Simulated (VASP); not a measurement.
# BaIrO3 (Pm-3m) in VASP: density of states with PBEsol

Aim: the density of states of BaIrO3 with PBEsol.

Everything below comes from runs of VASP 6.6.1. Logs are shortened: lines on timing, memory, paths and dates and some standing lists are left out, and cuts for length are marked.

### 1 The cell of the first run

The structure is cubic, space group Pm-3m (No. 221). The conventional cell has a = 4.136 Å, b = 4.136 Å, c = 4.136 Å, α = 90.00°, β = 90.00°, γ = 90.00°. Within 2.7 Å of Ir (site symmetry m-3m) lie 6 O at 2.07 Å. Ba (site symmetry m-3m) has 12 O at 2.92 Å and 8 Ir at 3.58 Å within 3.9 Å. O (site symmetry 4/mmm) has 2 Ir at 2.07 Å within 2.7 Å.

### 2 Density of states, PBEsol

File POSCAR:

```
BaIrO3
1.0
    4.1356748100      0.0000000000      0.0000000000
    0.0000000000      4.1356748100      0.0000000000
    0.0000000000      0.0000000000      4.1356748100
Ir Ba O
1 1 3
Direct
    0.0000000000      0.0000000000      0.0000000000
    0.5000000000      0.5000000000      0.5000000000
    0.5000000000      0.0000000000      0.0000000000
    0.0000000000      0.5000000000      0.0000000000
    0.0000000000      0.0000000000      0.5000000000
```

File INCAR.step1:

```
ALGO = Normal ; EDIFF = 1E-6
ENCUT = 520 ; GGA = PS
GGA_COMPAT = False ; ISIF = 2
ISMEAR = -1 ; LASPH = True
LCHARG = True ; LMAXMIX = 4
LORBIT = 11 ; LREAL = False
LWAVE = False ; NBANDS = 26
NEDOS = 2001 ; NELM = 120
PREC = Accurate ; SIGMA = 0.1
```

File KPOINTS.step1:

```
k-points
0
Gamma
  8 8 8
```

File INCAR.step2:

```
ALGO = Normal ; EDIFF = 1E-6
ENCUT = 520 ; GGA = PS
GGA_COMPAT = False ; ICHARG = 11
ISIF = 2 ; ISMEAR = -5
LASPH = True ; LCHARG = False
LMAXMIX = 4 ; LORBIT = 11
LREAL = False ; LWAVE = False
NEDOS = 1001 ; NELM = 120
PREC = Accurate ; SIGMA = 0.1
```

File KPOINTS.step2:

```
k-points
0
Gamma
  12 12 12
```

Potentials or basis: VASP PAW PBE potentials, release 64 (Ir, Ba_sv, O).

Launch:

```sh
$ cat potpaw_PBE.64/Ir/POTCAR potpaw_PBE.64/Ba_sv/POTCAR potpaw_PBE.64/O/POTCAR > POTCAR
$ cp INCAR.step1 INCAR
$ cp KPOINTS.step1 KPOINTS
$ mpirun -np 1 vasp_std > vasp.out
$ cp INCAR.step2 INCAR
$ cp KPOINTS.step2 KPOINTS
$ mpirun -np 1 vasp_std > vasp.out
```

OUTCAR:

```text
EDIFF = 1E-6
   ENCUT = 520
   GGA = PS
   ICHARG = 11
   ISIF = 2
   ISMEAR = -5
   LASPH = True
   LORBIT = 11
   LREAL = False
   NELM = 120
   PREC = Accurate

 ion  position               nearest neighbor table
   1  0.000  0.000  0.000-   3 2.07   4 2.07   5 2.07   5 2.07   4 2.07   3 2.07   2 3.58   2 3.58
                             2 3.58   2 3.58   2 3.58   2 3.58   2 3.58   2 3.58
   2  0.500  0.500  0.500-   3 2.92   4 2.92   5 2.92   3 2.92   4 2.92   3 2.92   5 2.92   3 2.92
                             4 2.92   5 2.92   4 2.92   5 2.92   1 3.58   1 3.58   1 3.58   1 3.58
   3  0.500  0.000  0.000-   1 2.07   1 2.07   2 2.92   2 2.92   2 2.92   2 2.92
   4  0.000  0.500  0.000-   1 2.07   1 2.07   2 2.92   2 2.92   2 2.92   2 2.92
   5  0.000  0.000  0.500-   1 2.07   1 2.07   2 2.92   2 2.92   2 2.92   2 2.92

  LATTYP: Found a simple cubic cell.
 ALAT       =     4.1356748100

  Lattice vectors:

 A1 = (   4.1356748100,   0.0000000000,   0.0000000000)
 A2 = (   0.0000000000,   4.1356748100,   0.0000000000)
 A3 = (   0.0000000000,   0.0000000000,   4.1356748100)

Analysis of symmetry for initial positions (statically):
=====================================================================
 Subroutine PRICEL returns:
 Original cell was already a primitive cell.

 Routine SETGRP: Setting up the symmetry group for a
 simple cubic supercell.

 Subroutine GETGRP returns: Found 48 space group operations
[... 9 lines left out ...]

 Routine SETGRP: Setting up the symmetry group for a
 simple cubic supercell.

 Subroutine GETGRP returns: Found 48 space group operations
[... 11 lines left out ...]
                                     Primitive cell

  volume of cell :      70.7358

  direct lattice vectors                    reciprocal lattice vectors
     4.135674810  0.000000000  0.000000000     0.241798508  0.000000000  0.000000000
     0.000000000  4.135674810  0.000000000     0.000000000  0.241798508  0.000000000
     0.000000000  0.000000000  4.135674810     0.000000000  0.000000000  0.241798508

  length of vectors
     4.135674810  4.135674810  4.135674810     0.241798508  0.241798508  0.241798508

  position of ions in fractional coordinates (direct lattice)
     0.000000000  0.000000000  0.000000000
     0.500000000  0.500000000  0.500000000
     0.500000000  0.000000000  0.000000000
     0.000000000  0.500000000  0.000000000
     0.000000000  0.000000000  0.500000000

  ion indices of the primitive-cell ions
   primitive index   ion index
[... 81 lines left out ...]
   EDIFFG = 0.1E-04   stopping-criterion for IOM
   NSW    =      0    number of steps for IOM
   IBRION =     -1    ionic relax: 0-MD 1-quasi-New 2-CG
   NFREE  =      0    steps in history (QN), initial steepest desc. (CG)
   ISIF   =      2    stress and relaxation
   ISYM   =      2    0-nonsym 1-usesym 2-fastsym
   POTIM  = 0.5000    time-step for ionic-motion
   TEBEG  =    0.0;   TEEND  =   0.0 temperature during run
   PSTRESS=    0.0 pullay stress
   NELECT =      37.0000    total number of electrons
   NUPDOWN=      -1.0000    fix difference up-down
   EMIN   =  10.00;   EMAX   =-10.00  energy-range for DOS
   EFERMI =   0.00;   METHOD = LEGACY
   ISMEAR =    -5;   SIGMA  =   0.10  broadening in eV -4-tet -1-fermi 0-gaus
   EFERMI_NEDOS =   21; number of points for ismear=-14 and -15
   IALGO  =     38    algorithm
   IMIX   =      4    mixing-type and parameters
     AMIX     =   0.40;   BMIX     =  1.00
     AMIX_MAG =   1.60;   BMIX_MAG =  1.00
  volume/ion in A,a.u.               =      14.15        95.47
  Fermi-wavevector in a.u.,A,eV,Ry     =   1.319053  2.492649 23.672800  1.739902
  Thomas-Fermi vector in A             =   2.448979
   LORBIT       =     11    0 simple, 1 ext, 2 COOP (PROOUT), +10 PAW based schemes
   GGA     = PS    functional components
   LHFCALC =     F    Hartree Fock is set to
   AEXX    =    0.0000 exact exchange contribution
   IVDW    =     0    specifies the selected vdW correction
   LEPSILON=     F    determine dielectric tensor
   LRPA    =     F    only Hartree local field effects (RPA)
 non-spin polarized calculation
 Fermi weights with tetrahedron method with Bloechl corrections
  energy-cutoff  :      520.00
  volume of cell :       70.74
 maximum number of plane-waves:      1935
 NGX is ok and might be reduce to    32

 number of electron      37.0000019 magnetization

 Free energy of the ion-electron system (eV)
  ---------------------------------------------------
  ext. energy  EPLUGINS =         0.00000000
  ---------------------------------------------------
  free energy    TOTEN  =       -35.01691480 eV

  energy without entropy =      -35.01691480  energy(sigma->0) =      -35.01691480

 E-fermi :   4.2385     XC(G=0): -11.3184

 val. band max:        4.2998858258   @ k =   0.0833   0.0833   0.0833
 cond. band min:       4.2003698376   @ k =   0.1667   0.1667   0.0000
 fundamental gap:     -0.0995159882
 Fermi energy:         4.2384987695

 k-point     1 :       0.0000    0.0000    0.0000
  band No.  band energies     occupation
      1     -22.1326      2.00000
      2     -14.4678      2.00000
      3     -13.7204      2.00000
      4     -13.7204      2.00000
      5      -7.2849      2.00000
      6      -7.2849      2.00000
[... 589 lines left out ...]
     21       8.4050      0.00000
     22      10.0227      0.00000

 [... further k-points ...]
[... 5 lines left out ...]
  --------------------------------------------------------------------------------------
  -------------------------------------------------------------------------------------
  Total       -5.6655658     -5.6655658     -5.6655658      0.0000000      0.0000000      0.0000000
  in kB     -128.3260187   -128.3260187   -128.3260187      0.0000000      0.0000000      0.0000000
  external PRESSURE =    -128.3260187 kB  Pullay stress =       0.0000000 kB

 VOLUME and BASIS-vectors are now :
 -----------------------------------------------------------------------------
  energy-cutoff  :      520.00
  volume of cell :       70.74
      direct lattice vectors                 reciprocal lattice vectors
     4.135674810  0.000000000  0.000000000     0.241798508  0.000000000  0.000000000
     0.000000000  4.135674810  0.000000000     0.000000000  0.241798508  0.000000000
     0.000000000  0.000000000  4.135674810     0.000000000  0.000000000  0.241798508

 POSITION                                       TOTAL-FORCE (eV/Angst)
 -----------------------------------------------------------------------------------
      0.00000      0.00000      0.00000         0.000000      0.000000      0.000000
      2.06784      2.06784      2.06784         0.000000      0.000000      0.000000
      2.06784      0.00000      0.00000         0.000000      0.000000      0.000000
      0.00000      2.06784      0.00000         0.000000      0.000000      0.000000
      0.00000      0.00000      2.06784         0.000000      0.000000      0.000000
 -----------------------------------------------------------------------------------
    total drift:                                0.000000      0.000000     -0.000000

  FREE ENERGIE OF THE ION-ELECTRON SYSTEM (eV)
  ---------------------------------------------------
  free  energy   TOTEN  =       -35.0169147957 eV

  energy  without entropy=      -35.0169147957  energy(sigma->0) =      -35.01691480

 total charge

# of ion       s       p       d       tot
------------------------------------------
    1        0.520   0.653   6.719   7.893
    2        1.994   5.612   0.271   7.877
    3        1.546   3.394   0.000   4.940
    4        1.546   3.394   0.000   4.940
    5        1.546   3.394   0.000   4.940
--------------------------------------------------
tot          7.153  16.446   6.990  30.589
```

OSZICAR.step1:

```text
N       E                     dE             d eps       ncg     rms          rms(c)
DAV:   1     0.304384853714E+03    0.30438E+03   -0.18165E+04  1828   0.134E+03
DAV:   2    -0.168205997580E+02   -0.32121E+03   -0.30748E+03  2066   0.335E+02
DAV:   3    -0.413966582965E+02   -0.24576E+02   -0.24045E+02  2398   0.101E+02
DAV:   4    -0.422378109270E+02   -0.84115E+00   -0.83802E+00  2544   0.167E+01
DAV:   5    -0.422523408132E+02   -0.14530E-01   -0.14514E-01  2308   0.193E+00    0.304E+01
DAV:   6    -0.362492372090E+02    0.60031E+01   -0.34388E+01  2628   0.477E+01    0.211E+01
DAV:   7    -0.352676777552E+02    0.98156E+00   -0.58821E+00  2696   0.252E+01    0.941E+00
DAV:   8    -0.351419240246E+02    0.12575E+00   -0.78549E-01  2822   0.943E+00    0.366E+00
DAV:   9    -0.351183530544E+02    0.23571E-01   -0.47352E-02  2508   0.242E+00    0.103E+00
DAV:  10    -0.351116162339E+02    0.67368E-02   -0.15191E-02  2708   0.135E+00    0.184E-01
DAV:  11    -0.351115083758E+02    0.10786E-03   -0.23764E-03  2482   0.300E-01    0.705E-02
DAV:  12    -0.351114903834E+02    0.17992E-04   -0.23136E-04  2706   0.114E-01    0.149E-02
DAV:  13    -0.351114923077E+02   -0.19243E-05   -0.82855E-06  2276   0.218E-02    0.594E-03
DAV:  14    -0.351114927983E+02   -0.49067E-06   -0.13891E-06  1582   0.800E-03
   1 F= -.35111493E+02 E0= -.35031171E+02  d E =-.160643E+00
```

It took 3.2 min on 1 thread of Intel Xeon 8259CL, shared host; peak memory 0.27 GiB.

What came out:

```
Valence electrons inside the program's atomic spheres : Ir 7.89; Ba 7.88; O 4.94
```

Levels at points of the mesh, in eV from the Fermi level:
```tsv
k point	band 15	band 16	band 17	band 18	band 19	band 20	band 21	band 22
(0.00, 0.00, 0.00)	-2.59	-2.59	-2.05	-2.05	-2.05	-0.57	-0.57	3.46
(0.50, 0.00, 0.00)	-2.77	-2.60	-2.60	-0.57	-0.04	-0.04	1.74	5.22
(0.50, 0.50, 0.00)	-2.56	-1.70	-0.14	-0.14	0.25	0.41	5.02	5.75
(0.50, 0.50, 0.50)	-1.63	-1.63	0.64	0.64	0.64	4.66	4.66	4.70
```

Caveat: the PAW data sets were made with another functional, which shifts forces and pressure a little; spin-orbit coupling is left out, which moves the levels of the heavy elements; an odd number of electrons without spin polarisation forces a metal; a magnetic or distorted state may lie lower; tetrahedron occupations give inexact forces and stress in metals.
